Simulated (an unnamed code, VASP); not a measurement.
# AlRu: VASP beside the unnamed code

Aim: how closely do two programs agree when they are given the same cell, functional and k mesh? Of the first pair: The structure shown is the end of the unnamed-code relaxation below.

Program: the unnamed code. Level of theory: plane waves, with VASP 6.6.1 beside it; LDA. Results are calculated unless marked as measured.

## Step 1: Starting point

It takes space group P4/mmm (No. 123, tetragonal). Conventional cell: a = 3.042 Å, b = 3.042 Å, c = 2.876 Å, α = 90.00°, β = 90.00°, γ = 90.00°. Al has 8 Ru at 2.59 Å and 2 Al at 2.88 Å nearest. Ru has 8 Al at 2.59 Å and 2 Ru at 2.88 Å nearest. Farther neighbours are not listed.

## Step 2: unnamed code: relaxation, LDA

The unnamed code runs on its PAW soft_1 files.

This run makes the geometry at which the two programs are then compared.

input.yaml reads:

```yaml
crystal:
  lattice:
    - [3.0422475127, 0.0, 0.0]
    - [0.0, 3.0422475127, 0.0]
    - [0.0, 0.0, 2.9001781304]
  atoms:
    - { symbol: Al, position: [0.0, 0.0, 0.0] }
    - { symbol: Ru, position: [0.5, 0.5, 0.5] }
kpoints:
  mp_grid: { grid: [16, 16, 16] }
hamiltonian:
  xc: lda
  pseudopotentials: { kind: paw, paw: { folder: soft_1 }, xc_functional: pbe }
scf:
  occupations: { method: methfessel_paxton, width: 0.2 }
output:
  forces: true
  stress: true
  eigenvalues: true
relax:
  adjacent_minimum: "off"
  f_tol: 0.001
  max_steps: 60
  cell: { stress_tol: 0.01, fix: [a, b, gamma] }
```

Run with:

```sh
$ dft run input.yaml --threads 4 --pin off --max-ram 10240MiB --backend cpu --events-out ev --progress --plain --runs-dir out
```

Numbers of over 12 decimals in the logs are rounded to 6 here.

Log:

```text
Engine: dft, aarch64-unknown-linux-gnu
Pseudopotentials: kind: paw
Pseudopotential: Al, paw, valence charge 3, recommended cutoff 420 eV (normal), soft_1/Al.paw
Pseudopotential: Ru, paw, valence charge 16, recommended cutoff 420 eV (normal), soft_1/Ru.paw
Functional definition: SPW92
  exchange = slater_x
  correlation = pw_c
Crystal: 2 atoms, lattice volume = 26.842 Å³
Basis set: ecut = 420 eV, 497 PW (Γ)
Bands: 14, of which v1, the nominal top of the filled ones, is band 10 counted from 1 (9 counted from 0)
Symmetry: 16 space group operations
Space group: P4/mmm (ITA 123), of the structure as read, at distance tolerance 3.0e-5 Å
k-points: 405 of 4096
Non-local potential: Al, projectors of the file, l = 0: 2, l = 1: 2, l = 2: 1
Non-local potential: Ru, projectors of the file, l = 0: 3, l = 1: 2, l = 2: 2, l = 3: 1
PAW form: soft (Blöchl's): semilocal exchange-correlation on the pseudo side does not see the compensation charge
PAW frozen core: Al, regenerated for the run's functional, and the local potential with it (the file was generated under x = pbe(κ = 0.804, μ = 0.219515), c = pbe(β = 0.066725))
PAW frozen core: Ru, regenerated for the run's functional, and the local potential with it (the file was generated under x = pbe(κ = 0.804, μ = 0.219515), c = pbe(β = 0.066725))
PAW one-centre angular grid: Al, 110 points (default); XC on 64 Gauss nodes
PAW one-centre angular grid: Ru, 590 points (default); XC on 64 Gauss nodes
Initial density: superposition of atomic densities (chi_scale 0.1, normalization cell, long waves kept (reshape's long-wave potential 0.00 eV rms))
Initial wavefunctions: pseudopotential atomic-orbital guess
Functional: x = slater, c = lda
SCF iter   1: F=—  HF=-6273.497676 eV  |F-HF|=—  |Δ(HF+E_count)|=         —  Δρ=1.15e-1  dr2=4.27e0  ethr=3.10e-3  ⟨swp⟩=4.7  Hψ=27058  notcnv=0
preconditioner: auto → none  [metal: Δε(μ)=0.003 eV  Ē_g=8.712 eV  σ=0.200 eV  W_gap=0.01  n_scr=6 (ndim 8)  ℏωp=23.8 eV  f_vac=0.000  D(μ)=1.46/eV (n_scr^D=18)  sad-step TF]
SCF iter   2: F=—  HF=-6272.810744 eV  |F-HF|=—  |Δ(HF+E_count)|=   6.87e-1  S|Δr|=    0.00e0  Δρ=6.81e-2  dr2=1.56e0  ethr=3.10e-3  ⟨swp⟩=2.9  Hψ=12977  notcnv=0  defer=33
SCF iter   3: F=—  HF=-6272.447390 eV  |F-HF|=—  |Δ(HF+E_count)|=   3.63e-1  S|Δr|=    0.00e0  Δρ=4.05e-3  dr2=4.76e-3  ethr=3.10e-3  ⟨swp⟩=2.1  Hψ=9328  notcnv=0  defer=33
SCF iter   4: F=—  HF=-6272.446673 eV  |F-HF|=—  |Δ(HF+E_count)|=   7.17e-4  S|Δr|=    0.00e0  Δρ=5.39e-4  dr2=1.80e-5  ethr=2.50e-5  ⟨swp⟩=1.2  Hψ=8941  notcnv=0  defer=33
SCF iter   5: F=—  HF=-6272.446685 eV  |F-HF|=—  |Δ(HF+E_count)|=   1.15e-5  S|Δr|=    0.00e0  Δρ=1.10e-4  dr2=1.61e-6  ethr=9.50e-8  ⟨swp⟩=2.4  Hψ=9169  notcnv=0  defer=33
SCF iter   6: F=-6272.446684 eV  HF=-6272.446684 eV  |F-HF|=6.78e-8  |Δ(HF+E_count)|=   5.35e-7  S|Δr|=    0.00e0  Δρ=2.32e-5  dr2=8.84e-8  ethr=5.26e-10  ⟨swp⟩=3.8  Hψ=26170  notcnv=0
SCF 1 converged in 6 iterations: F = -6272.446684 eV  dr2 = 8.84e-8
  greatest PAW one-centre occupation: 1.000 electrons in one spin orbital (limit 2), on the Ru atom at site 1 (counted from 0), in its partial waves of l = 0
relax step   1: F+E_penalty+E_count = -6272.44668397 eV  Δ(F+E_penalty+E_count) = +0.000e0 eV  max|allowed force component| = 2.574e-29 eV/Å  Δτ_max = 0.0000 Å  P = -8.409 GPa  Ω = 26.842 Å³  fix = [a, b, gamma]  reactions: a -11.143, b -11.143 GPa  (6 SCF iters, dr2 threshold 1.00e-7 eV, accepted)
[...]
relax step   4: F+E_penalty+E_count = -6272.44892733 eV  Δ(F+E_penalty+E_count) = -2.366e-6 eV  max|allowed force component| = 2.613e-29 eV/Å  Δτ_max = 0.0000 Å  P = -6.667 GPa  Ω = 26.621 Å³  energy of the carried Pulay correction = +1.894e-4 eV  fix = [a, b, gamma]  reactions: a -10.000, b -10.000 GPa  (3 SCF iters, dr2 threshold 2.89e-9 eV, accepted)
[...]
relax step   5: F+E_penalty+E_count = -6272.44873870 eV  Δ(F+E_penalty+E_count) = +1.886e-4 eV  max|allowed force component| = 3.155e-30 eV/Å  Δτ_max = 0.0000 Å  P = -6.673 GPa  Ω = 26.621 Å³  fix = [a, b, gamma]  reactions: a -10.002, b -10.002 GPa  stress off target by 1.43e-2 GPa on what of the cell is left free  SCF on the basis re-selected at this cell (its energy is not comparable with the rows above)  (4 SCF iters)
[...]
relax step   6: F+E_penalty+E_count = -6272.44873967 eV  Δ(F+E_penalty+E_count) = -9.660e-7 eV  max|allowed force component| = 3.451e-31 eV/Å  Δτ_max = 0.0000 Å  P = -6.665 GPa  Ω = 26.620 Å³  energy of the carried Pulay correction = +9.198e-7 eV  fix = [a, b, gamma]  reactions: a -9.997, b -9.997 GPa  (3 SCF iters, dr2 threshold 5.09e-10 eV, accepted)
[...]
relax step   7: F+E_penalty+E_count = -6272.44873887 eV  Δ(F+E_penalty+E_count) = +8.045e-7 eV  max|allowed force component| = 2.850e-29 eV/Å  Δτ_max = 0.0000 Å  P = -6.665 GPa  Ω = 26.620 Å³  fix = [a, b, gamma]  reactions: a -9.997, b -9.997 GPa  stress off target by 4.26e-5 GPa on what of the cell is left free  SCF on the basis re-selected at this cell (its energy is not comparable with the rows above)  (5 SCF iters)
basis re-selected at this cell: Δ(F+E_penalty+E_count) = +8.045e-7 eV, ΔP = +0.000 GPa vs the last step (what re-selecting the basis moved, of the pressure what is left beyond the Pulay correction that the steps carried, after the strain that the cell walked since its last selection, with what the two solves' SCF thresholds leave and, on support functions, any second-order correction that the steps lacked; it is no m [...]
SCF converged after 5 iterations
Stability not checked: this state was not tested for a lower state beside it, because cold or Methfessel-Paxton smearing, or corrected tetrahedra, fill the levels in a way that the test cannot read (fill_not_monotonic; see scf.lower_state_search)
Free energy (F): -6272.448739 eV
Harris-Foulkes:  -6272.448739 eV  (|F-HF|=1.82e-12)
Internal energy: -6272.447631 eV  (E = F + TS)
E sigma→0 (E₀):  -6272.448462 eV
Entropy (-TS):   -0.001108 eV (-0.554 meV/atom)
Fermi energy:    15.866437 eV
--- Per-component energies (eV) ---
  E_band       = -124.526232
  E_kinetic    = 488.463345
  E_local      = -1814.580671  (includes V_loc(G=0)·N_el)
  E_nonlocal   = 431.652377
  E_hartree    = 656.018070
  E_xc         = -208.351107
  E_vxc        = -246.470215  (∫ρ·V_xc dr)
  E_paw        = -3828.902168  (= ΣΔE_a)
  E_vpaw       = -295.627802  (= ΣTr[D̂ρ^β])
  E_aug_tail   = 0.000588  (compensation charges beyond the density's cutoff)
  E_ewald      = -1997.375466
  E_core_change = 0.627401  (= ΣΔE_core)
  E_smearing   = -0.001108  (= −TS)
  E_closure    = 0.000000  (closes the sum)
  Σ components = -6272.448739   (vs F -6272.448739, Δ=0.00e0)
--- Forces (eV/Å), atoms counted from 1 ---
  atom   1  Al    -0.00000000    -0.00000000     0.00000000
  atom   2  Ru     0.00000000     0.00000000     0.00000000
  max |Σ_I F_I| component: 5.66e-29 eV/Å
--- Stress (GPa, compression-positive) ---
       -9.996778       0.000000       0.000000
        0.000000      -9.996778       0.000000
        0.000000       0.000000       0.000043
  P = ⅓ Tr σ = -6.6645 GPa (-66.645 kbar)
--- Band table (eV; the first three rows and the last of 405) ---
  k-point 0: bands = [... 6 lower, 12.2045, 15.7881, 16.1668, 16.1668, 21.3195, 21.3195, 23.0724, 26.5925]
  k-point 1: bands = [... 6 lower, 12.2513, 15.8009, 16.0405, 16.0405, 21.4936, 21.4936, 22.5733, 26.7946]
  k-point 2: bands = [... 6 lower, 12.3737, 15.7153, 15.7153, 15.8374, 21.5292, 21.9636, 21.9636, 26.3390]
  k-point 404: bands = [... 6 lower, 11.2664, 17.2589, 17.6535, 18.3693, 19.8554, 19.8554, 20.2052, 23.9246]
--- Relaxed structure (5 steps of the walk, 5 accepted, 2 SCFs on fresh bases) ---
  F+E_penalty+E_count = -6272.44873887 eV   max|allowed force component| = 2.850e-29 eV/Å   (the final SCF, on the basis selected at the relaxed cell)
  cell:  # Å, volume = 26.6196 Å³
    - [3.0422475127, 0.0, 0.0]
    - [0.0, 3.0422475127, 0.0]
    - [0.0, 0.0, 2.876155]
  atoms:
    - { symbol: Al, position: [0, 0, 0.0] }
    - { symbol: Ru, position: [0.5, 0.5, 0.500000] }
```

It took 11 s on 4 threads of Arm Neoverse V2, shared host; peak memory 0.44 GiB.

## Step 3: VASP: single point, LDA, pair 1

The same cell, functional (in two slightly different forms), mesh and smearing now go to VASP, with its own data sets.

Lines of VASP's logs that name or quote its potential files are left out.

INCAR reads:

```
SYSTEM = AlRu
PREC = Accurate
ENCUT = 500
EDIFF = 1E-06
NELM = 120
ISMEAR = 1
SIGMA = 0.2
LREAL = .FALSE.
ALGO = Normal
GGA = CA
NBANDS = 14
LASPH = .TRUE.
LORBIT = 11
LWAVE = .FALSE.
LCHARG = .FALSE.
ISIF = 2
GGA_COMPAT = .FALSE.
KPAR = 2
```

POSCAR reads:

```
AlRu
1.0
    3.0422475127      0.0000000000      0.0000000000
    0.0000000000      3.0422475127      0.0000000000
    0.0000000000      0.0000000000      2.8761551310
Al Ru
1 1
Direct
    0.0000000000      0.0000000000      0.0000000000
    0.5000000000      0.5000000000      0.5000000000
```

KPOINTS reads:

```
Automatic mesh
0
Gamma
16 16 16
0 0 0
```

PAW data sets: Al and Ru_pv (LDA family, release 64).

Run with:

```sh
$ mpirun -np 2 vasp_std
```

Log:

```text
[banner, memory and clock lines left out]
running    2 mpi-ranks, on    1 nodes
 distrk:  each k-point on    1 cores,    2 groups
 distr:  one band on    1 cores,    1 groups

 POSCAR found type information on POSCAR AlRu
 POSCAR found :  2 types and       2 ions
 LDA part: xc-table for (Slater(with rela. corr.)+CA(PZ))
 , standard interpolation
 POSCAR, INCAR and KPOINTS ok, starting setup
 FFT: planning ... GRIDC
 FFT: planning ... GRID_SOFT
 FFT: planning ... GRID
 WAVECAR not read
 entering main loop
       N       E                     dE             d eps       ncg     rms          rms(c)
DAV:   1     0.111277578455E+03    0.11128E+03   -0.92534E+03 11724   0.110E+03
DAV:   2    -0.149494763734E+02   -0.12623E+03   -0.12049E+03 12558   0.315E+02
DAV:   3    -0.168109156565E+02   -0.18614E+01   -0.18506E+01 13782   0.405E+01
DAV:   4    -0.168251696642E+02   -0.14254E-01   -0.14250E-01 14520   0.359E+00
DAV:   5    -0.168253938036E+02   -0.22414E-03   -0.22412E-03 14382   0.373E-01    0.125E+01
DAV:   6    -0.162355495431E+02    0.58984E+00   -0.26168E+00 11736   0.185E+01    0.238E+00
DAV:   7    -0.161551327397E+02    0.80417E-01   -0.22507E-01 11904   0.563E+00    0.216E+00
DAV:   8    -0.161345527527E+02    0.20580E-01   -0.24063E-02 13992   0.121E+00    0.202E-01
DAV:   9    -0.161343607576E+02    0.19200E-03   -0.77711E-04 14476   0.168E-01    0.128E-01
DAV:  10    -0.161343372223E+02    0.23535E-04   -0.49445E-05 13590   0.812E-02    0.121E-02
DAV:  11    -0.161343360887E+02    0.11336E-05   -0.51223E-06 14524   0.259E-02    0.735E-03
DAV:  12    -0.161343359874E+02    0.10127E-06   -0.15215E-07  9840   0.391E-03
   1 F= -.16134336E+02 E0= -.16133964E+02  d E =-.111652E-02
```

From OUTCAR (step 3):

```text
ion  position               nearest neighbor table
   1  0.000  0.000  0.000-   2 2.59   2 2.59   2 2.59   2 2.59   2 2.59   2 2.59   2 2.59   2 2.59

  LATTYP: Found a simple tetragonal cell.
 ALAT       =     3.0422475127
 C/A-ratio  =     0.9454047112

 Subroutine GETGRP returns: Found 16 space group operations
 (whereof 16 operations were pure point group operations)

The static configuration has the point symmetry D_4h.

 Found    405 irreducible k-points:

   k-points           NKPTS =    405   k-points in BZ     NKDIM =    405   number of bands    NBANDS=     14

   dimension x,y,z NGX =    24 NGY =   24 NGZ =   24
   dimension x,y,z NGXF=    48 NGYF=   48 NGZF=   48

   ENCUT  =  500.0 eV  36.75 Ry    6.06 a.u.   5.55  5.55  5.24*2*pi/ulx,y,z

   NELECT =      17.0000    total number of electrons

 k-points in reciprocal lattice and weights: Automatic mesh
   0.00000000  0.00000000  0.00000000       0.000
   0.06250000  0.00000000  0.00000000       0.001
   0.12500000  0.00000000  0.00000000       0.001
   0.18750000  0.00000000  0.00000000       0.001
   0.25000000  0.00000000  0.00000000       0.001
   0.31250000  0.00000000  0.00000000       0.001
   0.37500000  0.00000000  0.00000000       0.001
   0.43750000  0.00000000  0.00000000       0.001
   0.50000000  0.00000000  0.00000000       0.000
[...]
0.50000000  0.43750000  0.50000000       0.001
   0.50000000  0.50000000  0.50000000       0.000

 average (electrostatic) potential at core
       1 -66.7534       2 -68.3620

 E-fermi :  10.6308

 k-point     1 :       0.0000    0.0000    0.0000
  band No.  band energies     occupation
    ...
      3     -30.9214      2.00000
      4       0.8989      2.00000
      5       6.9600      2.00000
      6       6.9631      2.00000
      7      10.5518      1.61403
      8      10.9306     -0.05538
      9      10.9306     -0.05538
     10      16.0819      0.00000
     11      16.0819      0.00000
     12      17.8362      0.00000
    ...

 k-point     2 :       0.0625    0.0000    0.0000
  band No.  band energies     occupation
    ...
      3     -30.9209      2.00000
      4       0.9720      2.00000
      5       6.9805      2.00000
      6       6.9866      2.00000
      7      10.4541      2.01684
      8      10.8564     -0.06766
      9      10.9386     -0.05174
     10      15.7490      0.00000
     11      16.2404      0.00000
     12      17.9689      0.00000
    ...

 k-point     3 :       0.1250    0.0000    0.0000
  band No.  band energies     occupation
    ...
      4       1.1889      2.00000
      5       7.0234      2.00000
      6       7.0581      2.00000
      7      10.1982      2.00913
      8      10.6565      0.78382
      9      10.9617     -0.04112
     10      14.9766      0.00000
     11      16.6782      0.00000
     12      18.3443      0.00000
     13      20.8984      0.00000
    ...

  Total       -1.5744139     -1.5744139      0.0960759      0.0000000      0.0000000      0.0000000
  in kB      -94.7606654    -94.7606654      5.7826050      0.0000000      0.0000000      0.0000000
  external PRESSURE =     -61.2462419 kB  Pullay stress =       0.0000000 kB

  energy-cutoff  :      500.00
  volume of cell :       26.62
      direct lattice vectors                 reciprocal lattice vectors
     3.042247513  0.000000000  0.000000000     0.328704353  0.000000000  0.000000000
     0.000000000  3.042247513  0.000000000     0.000000000  0.328704353  0.000000000
     0.000000000  0.000000000  2.876155131     0.000000000  0.000000000  0.347686392

 POSITION                                       TOTAL-FORCE (eV/Angst)
 -----------------------------------------------------------------------------------
      0.00000      0.00000      0.00000         0.000000      0.000000      0.000000
      1.52112      1.52112      1.43808         0.000000      0.000000      0.000000
 -----------------------------------------------------------------------------------
    total drift:                                0.000000     -0.000000     -0.000000

  FREE ENERGIE OF THE ION-ELECTRON SYSTEM (eV)
  ---------------------------------------------------
  free  energy   TOTEN  =       -16.1343359874 eV

  energy  without entropy=      -16.1332194695  energy(sigma->0) =      -16.13396381

 total charge
# of ion       s       p       d       tot
------------------------------------------
    1        0.398   0.428   0.000   0.825
    2        0.342   6.247   6.219  12.808
--------------------------------------------------
tot          0.740   6.674   6.219  13.633

[... 3 further parts left out ...]
```

This run has no spin polarisation. Its electron count is odd, so without a moment it is a metal by construction.

## Step 4: Comparison

Known differences besides the potentials themselves: the two LDA forms differ slightly; the data sets hold 19 valence electrons in the unnamed code (on its PAW soft_1 files) and 17 in VASP; the cutoff is 420 eV in the unnamed code and 500 eV in VASP; VASP's log shows a relativistic correction to its local exchange, the unnamed code's none; the unnamed code's pressure holds a Pulay correction, VASP's none. Total energies have different zeros and are not compared.

The two programs side by side:

| quantity | unnamed code | VASP | difference |
| --- | --- | --- | --- |
| pressure (GPa) | -6.66 | -6.12 | -0.54 |

## Step 5: unnamed code: relaxation, LDA

This run makes the geometry at which the two programs are then compared. The cell compared in this pair holds 26.93 Å³, against 26.62 Å³ for the pair before.

The structure compared here is the end of the unnamed-code relaxation.

Changes to input.yaml since step 2:

```diff
@@ -2,5 +2,5 @@
   lattice:
-    - [3.0422475127, 0.0, 0.0]
-    - [0.0, 3.0422475127, 0.0]
-    - [0.0, 0.0, 2.9001781304]
+    - [3.0717838963, 0.0, 0.0]
+    - [0.0, 3.0717838963, 0.0]
+    - [0.0, 0.0, 2.876155131]
   atoms:
```

Run with:

```sh
$ dft run input.yaml --threads 4 --pin off --max-ram 10240MiB --backend cpu --events-out ev --progress --plain --runs-dir out
```

Log:

```text
[...]
Crystal: 2 atoms, lattice volume = 27.139 Å³
Basis set: ecut = 420 eV, 537 PW (Γ)
Bands: 14, of which v1, the nominal top of the filled ones, is band 10 counted from 1 (9 counted from 0)
Symmetry: 16 space group operations
[...]
k-points: 405 of 4096
[...]
k-point 404: bands = [... 6 lower, 11.1307, 16.9537, 17.4531, 18.0846, 19.5816, 19.5816, 20.0294, 23.4289]
--- Relaxed structure (5 steps of the walk, 5 accepted, 2 SCFs on fresh bases) ---
[...]
cell:  # Å, volume = 26.9310 Å³
    - [3.0717838963, 0.0, 0.0]
    - [0.0, 3.0717838963, 0.0]
    - [0.0, 0.0, 2.854113]
  atoms:
    - { symbol: Al, position: [0, 0, 0.0] }
    - { symbol: Ru, position: [0.5, 0.5, 0.5] }
[key lines of the parts left out:]
SCF converged after 5 iterations
Free energy (F): -6272.411538 eV
Fermi energy:    15.657846 eV
P = ⅓ Tr σ = -8.6821 GPa (-86.821 kbar)
```

Elapsed: 11 s, on 4 threads of Arm Neoverse V2, shared host; peak memory 0.44 GiB.

## Step 6: VASP: single point, LDA, pair 2

The same cell, functional (in two slightly different forms), mesh and smearing now go to VASP, with its own data sets.

INCAR is that of step 3.

POSCAR reads:

```
AlRu
1.0
    3.0717838963      0.0000000000      0.0000000000
    0.0000000000      3.0717838963      0.0000000000
    0.0000000000      0.0000000000      2.8541128496
Al Ru
1 1
Direct
    0.0000000000      0.0000000000      0.0000000000
    0.5000000000      0.5000000000      0.5000000000
```

KPOINTS is that of step 3.

Run with:

```sh
$ mpirun -np 2 vasp_std
```

Log:

```text
[... set-up lines as in an earlier step ...]
 entering main loop
       N       E                     dE             d eps       ncg     rms          rms(c)
DAV:   1     0.110954407049E+03    0.11095E+03   -0.92858E+03 11684   0.110E+03
DAV:   2    -0.149199064547E+02   -0.12587E+03   -0.12014E+03 12618   0.314E+02
DAV:   3    -0.167706217542E+02   -0.18507E+01   -0.18392E+01 13886   0.404E+01
DAV:   4    -0.167850034758E+02   -0.14382E-01   -0.14379E-01 14744   0.357E+00
[...]
DAV:  10    -0.160981940417E+02    0.26920E-04   -0.54187E-05 13552   0.827E-02    0.113E-02
DAV:  11    -0.160981929063E+02    0.11354E-05   -0.50097E-06 14448   0.241E-02    0.736E-03
DAV:  12    -0.160981928163E+02    0.89992E-07   -0.16662E-07 10008   0.425E-03
   1 F= -.16098193E+02 E0= -.16097921E+02  d E =-.815963E-03
```

Parts of OUTCAR (step 6):

```text
  Total       -2.1073297     -2.1073297      0.0937140      0.0000000      0.0000000      0.0000000
  in kB     -125.3691317   -125.3691317      5.5752260      0.0000000      0.0000000      0.0000000
  external PRESSURE =     -81.7210125 kB  Pullay stress =       0.0000000 kB

 POSITION                                       TOTAL-FORCE (eV/Angst)
 -----------------------------------------------------------------------------------
      0.00000      0.00000      0.00000         0.000000      0.000000      0.000000
      1.53589      1.53589      1.42706         0.000000      0.000000      0.000000
 -----------------------------------------------------------------------------------
    total drift:                                0.000000     -0.000000     -0.000000

  FREE ENERGIE OF THE ION-ELECTRON SYSTEM (eV)
  ---------------------------------------------------
  free  energy   TOTEN  =       -16.0981928163 eV

  energy  without entropy=      -16.0973768531  energy(sigma->0) =      -16.09792083

[... 1 part as in an earlier step ...]

[... 2 further parts left out ...]
[key lines of the parts left out:]
E-fermi :  10.4822
```

The run ends at a pressure of -8.17 GPa.

## Step 7: Comparison

What differs besides the data sets and the points named for the pairs above, as far as they apply: the data sets hold 19 valence electrons in the unnamed code (on its PAW soft_1 files) and 17 in VASP. Total energies have different zeros and are not compared.

Compared:

| quantity | unnamed code | VASP | difference |
| --- | --- | --- | --- |
| pressure (GPa) | -8.68 | -8.17 | -0.51 |

(Part 1 of 2 ends here.)

[Lines on the potential files, build, host, timing and source positions are cut from VASP's logs without a mark.]

[Logs are printed without paths, hosts, clocks, repeated set-up lines and the standing remarks that a program may print on its own settings, such as how far it seeks lower states.]

[Hosts, paths, dates, database ids (printed as entryN), source tags and the programs' standing remarks are cut or masked in the printed files.]

[VASP runs that did not converge can be left out without a line of their own.]
